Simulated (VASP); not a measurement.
# Quasiparticle energies of CdS (Greenockite) in VASP, part 2 of 4

Wanted: how far GW moves the Kohn-Sham levels of CdS (Greenockite). The cell is of the wurtzite type, one of the forms listed for this formula. The start is a cell from a database of measured crystal structures.

VASP 6.6.1, plane waves and PAW; the level of theory is named at each step.

So far. Step 2 (Relaxation): At LDA, with these data sets, the largest force is down to 0.0011 eV/Å.

The database entry behind the starting cell differs from later determinations by our own check (about 0.35 % long), so it need not match the best structure at ambient conditions.

## (3) Ground state

This step: LDA; plane waves and PAW (Cd_GW, S_GW) (VASP 6.6.1).

The orbitals come from a self-consistent LDA run with a tight EDIFF and a narrow smearing. KPOINTS_OPT adds the bands along a path, which shows whether the mesh holds the band edges.

File INCAR:

```
SYSTEM = CdS
PREC = Accurate
ENCUT = 300
EDIFF = 1E-08
NELM = 100
ISMEAR = 0
SIGMA = 0.01
LREAL = .FALSE.
ALGO = Normal
GGA = CA
NBANDS = 24
LORBIT = 11
LWAVE = .TRUE.
LCHARG = .FALSE.
KPAR = 2
```

File POSCAR:

```
CdS
1.0
    4.1500000000      0.0000000000      0.0000000000
   -2.0750000000      3.5940054257      0.0000000000
    0.0000000000      0.0000000000      6.7370000000
Cd S
2 2
Direct
    0.6666666667      0.3333333333      0.4990251040
    0.3333333333      0.6666666667      0.9990251040
    0.6666666667      0.3333333333      0.8759748960
    0.3333333333      0.6666666667      0.3759748960
```

File KPOINTS:

```
Automatic mesh
0
Gamma
3 3 2
0 0 0
```

File KPOINTS_OPT:

```
Line mode
12
Line-mode
Reciprocal
  0.00000000   0.00000000   0.00000000 GAMMA
  0.50000000   0.00000000   0.00000000 M

  0.50000000   0.00000000   0.00000000 M
  0.33333333   0.33333333   0.00000000 K

  0.33333333   0.33333333   0.00000000 K
  0.00000000   0.00000000   0.00000000 GAMMA

  0.00000000   0.00000000   0.00000000 GAMMA
  0.00000000   0.00000000   0.50000000 A

  0.00000000   0.00000000   0.50000000 A
  0.50000000   0.00000000   0.50000000 L

  0.50000000   0.00000000   0.50000000 L
  0.33333333   0.33333333   0.50000000 H

  0.33333333   0.33333333   0.50000000 H
  0.00000000   0.00000000   0.50000000 A

  0.50000000   0.00000000   0.50000000 L
  0.50000000   0.00000000   0.00000000 M

  0.33333333   0.33333333   0.00000000 K
  0.33333333   0.33333333   0.50000000 H
```

PAW data sets: Cd_GW and S_GW (LDA family, release 64).

Run with:

```sh
mpirun -np 4 vasp_std
```

Output:

```text
[banner, memory and clock lines left out]
running    4 mpi-ranks, on    1 nodes
 distrk:  each k-point on    2 cores,    2 groups
 distr:  one band on    1 cores,    2 groups

 POSCAR found type information on POSCAR CdS
 POSCAR found :  2 types and       4 ions
 LDA part: xc-table for (Slater(with rela. corr.)+CA(PZ))
 , standard interpolation
 POSCAR, INCAR and KPOINTS ok, starting setup
 FFT: planning ... GRIDC
 FFT: planning ... GRID_SOFT
 FFT: planning ... GRID
 WAVECAR not read
 entering main loop
       N       E                     dE             d eps       ncg     rms          rms(c)
DAV:   1     0.181007829645E+03    0.18101E+03   -0.13191E+04   312   0.920E+02
DAV:   2    -0.453774471228E+01   -0.18555E+03   -0.18057E+03   416   0.321E+02
DAV:   3    -0.152207712730E+02   -0.10683E+02   -0.10615E+02   416   0.737E+01
DAV:   4    -0.157826555187E+02   -0.56188E+00   -0.56163E+00   488   0.173E+01
DAV:   5    -0.158003571309E+02   -0.17702E-01   -0.17701E-01   456   0.269E+00    0.100E+01
DAV:   6    -0.147461949764E+02    0.10542E+01   -0.19303E+00   376   0.148E+01    0.796E+00
DAV:   7    -0.147025981467E+02    0.43597E-01   -0.89613E-01   336   0.546E+00    0.271E+00
DAV:   8    -0.146863028679E+02    0.16295E-01   -0.11243E-01   384   0.295E+00    0.494E-01
DAV:   9    -0.146830968163E+02    0.32061E-02   -0.19291E-02   408   0.167E+00    0.641E-02
DAV:  10    -0.146830234328E+02    0.73383E-04   -0.16346E-03   432   0.431E-01    0.319E-02
DAV:  11    -0.146830588765E+02   -0.35444E-04   -0.24342E-04   464   0.112E-01    0.966E-03
DAV:  12    -0.146830568344E+02    0.20421E-05   -0.39239E-05   424   0.540E-02    0.758E-03
DAV:  13    -0.146830557835E+02    0.10509E-05   -0.94452E-06   392   0.333E-02    0.169E-03
DAV:  14    -0.146830558433E+02   -0.59784E-07   -0.71691E-07   408   0.558E-03    0.692E-04
DAV:  15    -0.146830558213E+02    0.22015E-07   -0.12902E-07   488   0.318E-03    0.119E-04
DAV:  16    -0.146830558225E+02   -0.11805E-08   -0.13950E-08   280   0.949E-04
   1 F= -.14683056E+02 E0= -.14683056E+02  d E =-.257190E-14
 Start KPOINTS_OPT (optional k-point list driver)
k-point batch [1-6\108]
       N       E                     dE             ncg
DAV:   1     0.407645818424E+03   -0.53140E+03      312
DAV:   2    -0.704064531125E+03   -0.11117E+04      424
DAV:   3    -0.764202295637E+03   -0.60138E+02      424
DAV:   4    -0.766853642122E+03   -0.26513E+01      496
DAV:   5    -0.766930977970E+03   -0.77336E-01      440
DAV:   6    -0.766936339545E+03   -0.53616E-02      536
DAV:   7    -0.766936411279E+03   -0.71733E-04      448
DAV:   8    -0.766936416217E+03   -0.49380E-05      512
DAV:   9    -0.766936416588E+03   -0.37079E-06      408
DAV:  10    -0.766936416633E+03   -0.45621E-07      312
DAV:  11    -0.766936416634E+03   -0.85856E-09      288
[...]
k-point batch [103-108\108]
       N       E                     dE             ncg
DAV:   1     0.295253681319E+03   -0.50832E+04      296
DAV:   2    -0.770252032534E+03   -0.10655E+04      384
DAV:   3    -0.832992926345E+03   -0.62741E+02      472
DAV:   4    -0.835048810617E+03   -0.20559E+01      408
DAV:   5    -0.835167873980E+03   -0.11906E+00      488
DAV:   6    -0.835174906603E+03   -0.70326E-02      448
DAV:   7    -0.835175198120E+03   -0.29152E-03      488
DAV:   8    -0.835175224509E+03   -0.26390E-04      432
DAV:   9    -0.835175227275E+03   -0.27660E-05      488
DAV:  10    -0.835175227592E+03   -0.31649E-06      312
DAV:  11    -0.835175227626E+03   -0.33800E-07      304
DAV:  12    -0.835175227630E+03   -0.39438E-08      200
 writing wavefunctions
```

Wall time 41 s (4 MPI ranks of AMD EPYC 7R43, shared host); peak memory 0.49 GiB.

Parts of OUTCAR (step 3):

```text
 Found      6 irreducible k-points:

   k-points           NKPTS =      6   k-points in BZ     NKDIM =      6   number of bands    NBANDS=     24

   dimension x,y,z NGX =    24 NGY =   24 NGZ =   40
   dimension x,y,z NGXF=    48 NGYF=   48 NGZF=   80

   ENCUT  =  300.0 eV  22.05 Ry    4.70 a.u.   5.86  5.86  9.51*2*pi/ulx,y,z

   NELECT =      36.0000    total number of electrons

 E-fermi :   2.3987

 k-point     1 :       0.0000    0.0000    0.0000
  band No.  band energies     occupation
    ...
     14       1.5798      2.00000
     15       1.5798      2.00000
     16       2.2986      2.00000
     17       2.3475      2.00000
     18       2.3475      2.00000
     19       3.2497      0.00000
     20       4.8434      0.00000
     21       8.5838      0.00000
     22       8.5838      0.00000
     23       8.9100      0.00000
    ...

 k-point     2 :       0.3333    0.0000    0.0000
  band No.  band energies     occupation
    ...
     14      -0.6796      2.00000
     15      -0.2497      2.00000
     16       0.6999      2.00000
     17       1.5054      2.00000
     18       1.7701      2.00000
     19       5.5374      0.00000
     20       6.0900      0.00000
     21       7.4804      0.00000
     22       8.3124      0.00000
     23       9.2257      0.00000
    ...

  Total       -1.7126212     -1.7126212     -2.1918726      0.0000000      0.0000000      0.0000000
  in kB      -27.3072845    -27.3072845    -34.9488208      0.0000000      0.0000000      0.0000000
  external PRESSURE =     -29.8544632 kB  Pullay stress =       0.0000000 kB

  energy-cutoff  :      300.00
  volume of cell :      100.48
      direct lattice vectors                 reciprocal lattice vectors
     4.150000000  0.000000000  0.000000000     0.240963855  0.139120547  0.000000000
    -2.075000000  3.594005426  0.000000000     0.000000000  0.278241094  0.000000000
     0.000000000  0.000000000  6.737000000     0.000000000  0.000000000  0.148434021

 POSITION                                       TOTAL-FORCE (eV/Angst)
 -----------------------------------------------------------------------------------
      2.07500      1.19800      3.36193         0.000000      0.000000      0.049513
     -0.00000      2.39600      6.73043         0.000000     -0.000000      0.049513
      2.07500      1.19800      5.90144         0.000000     -0.000000     -0.049513
     -0.00000      2.39600      2.53294        -0.000000      0.000000     -0.049513
 -----------------------------------------------------------------------------------
    total drift:                               -0.000000     -0.000000      0.000255

  FREE ENERGIE OF THE ION-ELECTRON SYSTEM (eV)
  ---------------------------------------------------
  free  energy   TOTEN  =       -14.6830558225 eV

  energy  without entropy=      -14.6830558225  energy(sigma->0) =      -14.68305582

 total charge
# of ion       s       p       d       f       tot
--------------------------------------------------
    1        0.499   0.427   9.695   0.023  10.645
    2        0.499   0.427   9.695   0.023  10.645
    3        1.308   2.357   0.023   0.000   3.688
    4        1.308   2.357   0.023   0.000   3.688
--------------------------------------------------
tot          3.614   5.568  19.438   0.046  28.667

[... 3 parts as in an earlier step ...]

[... 7 further parts left out ...]
```

Numbers from this step:

```yaml
free_energy_toten: -14.68 eV
fermi_energy: 2.399 eV
pressure: -2.985 GPa
least_gap_on_mesh_and_path: 0.9022 eV
least_direct_gap_on_mesh_and_path: 0.9022 eV
```

The highest empty bands on the path are converged less tightly, to about 0.1 eV. The electronic bands at the labelled points (eV, zero at the valence-band top; v1 is the highest filled band, c1 the lowest empty one):

```
          point     v4     v3     v2     v1    c1    c2    c3    c4
              Γ  -0.77  -0.05   0.00   0.00  0.90  2.50  6.24  6.24
0.45 of the way  -1.82  -1.30  -0.43  -0.33  2.59  3.70  5.29  6.27
              M  -2.69  -1.90  -1.33  -0.77  3.48  3.62  4.88  6.15
0.45 of the way  -2.71  -2.20  -1.45  -1.18  4.02  4.36  4.73  6.16
              K  -3.15  -1.88  -1.88  -1.67  4.41  4.90  4.90  6.88
0.45 of the way  -2.58  -1.87  -0.80  -0.73  3.39  4.44  5.34  5.41
              Γ  -0.77  -0.05   0.00   0.00  0.90  2.50  6.24  6.24
0.45 of the way  -0.68  -0.68  -0.10  -0.10  1.74  2.56  6.12  6.30
              A  -0.40  -0.40  -0.40  -0.40  2.58  2.58  5.91  5.91
0.55 of the way  -1.38  -1.38  -0.98  -0.98  3.56  3.56  5.18  5.18
              L  -1.37  -1.37  -1.34  -1.34  3.22  3.22  5.15  5.15
0.45 of the way  -1.93  -1.93  -1.19  -1.19  3.70  3.70  5.43  5.43
              H  -2.48  -2.48  -1.13  -1.13  4.16  4.16  5.86  5.86
0.45 of the way  -1.46  -1.46  -1.27  -1.27  3.95  3.95  5.23  5.23
              A  -0.40  -0.40  -0.40  -0.40  2.58  2.58  5.91  5.92
      jump to L  -1.37  -1.37  -1.34  -1.34  3.22  3.22  5.15  5.15
0.55 of the way  -2.25  -1.77  -1.15  -0.92  3.10  3.65  5.31  5.48
              M  -2.69  -1.90  -1.33  -0.77  3.48  3.62  4.88  6.15
      jump to K  -3.15  -1.88  -1.88  -1.67  4.41  4.90  4.90  6.88
0.45 of the way  -2.99  -1.89  -1.55  -1.55  4.62  4.62  4.78  6.56
              H  -2.48  -2.48  -1.13  -1.13  4.16  4.16  5.86  5.86
```

Of the projections kept (Cd, S), the largest for each band there; the rest of the weight can lie on other orbitals:

```
point      v4      v3      v2      v1       c1       c2       c3       c4
    Γ  S 0.74  S 0.78  S 0.77  S 0.77  Cd 0.56  Cd 0.69  Cd 0.77  Cd 0.77
    M  S 0.67  S 0.74  S 0.70  S 0.75  Cd 0.56  Cd 0.72  Cd 0.50   S 0.60
    K  S 0.70  S 0.69  S 0.69  S 0.69  Cd 0.68   S 0.52   S 0.52   S 0.73
    Γ  S 0.74  S 0.78  S 0.77  S 0.77  Cd 0.56  Cd 0.69  Cd 0.77  Cd 0.77
    A  S 0.75  S 0.75  S 0.75  S 0.75  Cd 0.54  Cd 0.54   S 0.51   S 0.51
    L  S 0.73  S 0.73  S 0.73  S 0.73  Cd 0.66  Cd 0.66  Cd 0.64  Cd 0.64
```

The cell has a gap of 0.902 eV on mesh and path and a pressure of -3.0 GPa, which holds the misfit of the given cell and coordinates with this functional, and any error of cutoff, mesh and data sets. Spin-orbit coupling is left out, which can shift or reorder these edges.

## (4) Empty bands

ALGO = Exact makes the empty bands from the converged ground state in one step. LOPTICS writes the k-derivatives of the orbitals (WAVEDER), which give the long-wavelength limit of the screening.

File INCAR:

```
SYSTEM = CdS
PREC = Accurate
ENCUT = 300
ISMEAR = 0
SIGMA = 0.01
LREAL = .FALSE.
GGA = CA
NBANDS = 420
ALGO = Exact
NELM = 1
LWAVE = .TRUE.
LCHARG = .FALSE.
LOPTICS = .TRUE.
NEDOS = 1000
CSHIFT = 0.1
```

POSCAR is that of step 3.

KPOINTS is that of step 3.

Run with:

```sh
mpirun -np 4 vasp_std
```

Output:

```text
[banner, memory and clock lines left out]
running    4 mpi-ranks, on    1 nodes
 distrk:  each k-point on    4 cores,    1 groups
 distr:  one band on    1 cores,    4 groups

 POSCAR found type information on POSCAR CdS
 POSCAR found :  2 types and       4 ions
 LDA part: xc-table for (Slater(with rela. corr.)+CA(PZ))
 , standard interpolation
 found WAVECAR, reading the header
  number of bands has changed, file:    24 present:   420
  trying to continue reading WAVECAR, but it might fail
 POSCAR, INCAR and KPOINTS ok, starting setup
 FFT: planning ... GRIDC
 FFT: planning ... GRID_SOFT
 FFT: planning ... GRID
 reading WAVECAR
 random initialization beyond band           24
 the WAVECAR file was read successfully
 initial charge from wavefunction
 entering main loop
       N       E                     dE             d eps       ncg     rms          rms(c)
DIA:   1    -0.146830558235E+02   -0.14683E+02    0.00000E+00     0   0.000E+00
   1 F= -.14683056E+02 E0= -.14683056E+02  d E =-.334284E-18
 writing wavefunctions
 optical routines
 imaginary and real dielectric function
 recalculating local potential from charge density
 direction            1
 direction            2
 direction            3
```

It took 15 s on 4 MPI ranks; peak memory 0.68 GiB; 55 s of CPU time.

Parts of OUTCAR (step 4):

```text
 Found      6 irreducible k-points:

   k-points           NKPTS =      6   k-points in BZ     NKDIM =      6   number of bands    NBANDS=    420

   NELECT =      36.0000    total number of electrons

 E-fermi :   2.4068

 k-point     2 :       0.3333    0.0000    0.0000
  band No.  band energies     occupation
    ...
     14      -0.6796      2.00000
     15      -0.2497      2.00000
     16       0.6999      2.00000
     17       1.5054      2.00000
     18       1.7702      2.00000
     19       5.5374      0.00000
     20       6.0900      0.00000
     21       7.4804      0.00000
     22       8.3124      0.00000
     23       9.2257      0.00000
    ...

 k-point     3 :       0.3333    0.3333    0.0000
  band No.  band energies     occupation
    ...
     14      -1.4212      2.00000
     15      -0.8024      2.00000
     16       0.4671      2.00000
     17       0.4671      2.00000
     18       0.6738      2.00000
     19       6.7620      0.00000
     20       7.2434      0.00000
     21       7.2434      0.00000
     22       9.2310      0.00000
     23       9.5279      0.00000
    ...

  Total       -1.7113588     -1.7113588     -2.1905927      0.0000000      0.0000000      0.0000000
  in kB      -27.2871567    -27.2871567    -34.9284119      0.0000000      0.0000000      0.0000000
  external PRESSURE =     -29.8342418 kB  Pullay stress =       0.0000000 kB

 POSITION                                       TOTAL-FORCE (eV/Angst)
 -----------------------------------------------------------------------------------
      2.07500      1.19800      3.36193         0.000000      0.000000      0.049558
     -0.00000      2.39600      6.73043         0.000000     -0.000000      0.049558
      2.07500      1.19800      5.90144         0.000000     -0.000000     -0.049558
     -0.00000      2.39600      2.53294        -0.000000      0.000000     -0.049558
 -----------------------------------------------------------------------------------
    total drift:                               -0.000000     -0.000000      0.000475

  FREE ENERGIE OF THE ION-ELECTRON SYSTEM (eV)
  ---------------------------------------------------
  free  energy   TOTEN  =       -14.6830558235 eV

  energy  without entropy=      -14.6830558235  energy(sigma->0) =      -14.68305582

 plasma frequency squared (from intraband transitions) (eV^2)
  --------------------------------------------------------------------------------------
       0.000       0.000       0.000
       0.000       0.000       0.000
       0.000       0.000       0.000

[... 11 parts as in an earlier step ...]

[... 2 further parts left out ...]
```

The gap is read on the k-mesh alone, so it is an upper bound where the band edges lie off the mesh.

A gap read on the k-mesh alone can miss the band edges.

Numbers from this step:

- gap on the k-mesh: 0.9022 eV
- least direct gap on the k-mesh: 0.9022 eV

WAVECAR now holds 420 bands for 36 electrons. Its independent-particle dielectric tensor has xx, yy, zz = 23.8, 23.8, 21.4 on this mesh, which isn't tested for convergence in mesh or bands and lacks local fields.

(Part 2 of 4 ends here.)

[Lines on the potential files, build, host, timing and source positions are cut from VASP's logs without a mark.]

[Logs are printed without paths, hosts, clocks, repeated set-up lines and the standing remarks that a program may print on its own settings, such as how far it seeks lower states.]

[Hosts, paths, dates, database ids (printed as entryN), source tags and the programs' standing remarks are cut or masked in the printed files.]

[Pressures printed for these runs are not shown converged in the cutoff: they can be off by several GPa and have the wrong sign.]

[In band tables of VASP the shares of atoms and orbitals are scaled to a sum of 1 inside the atoms' spheres.]
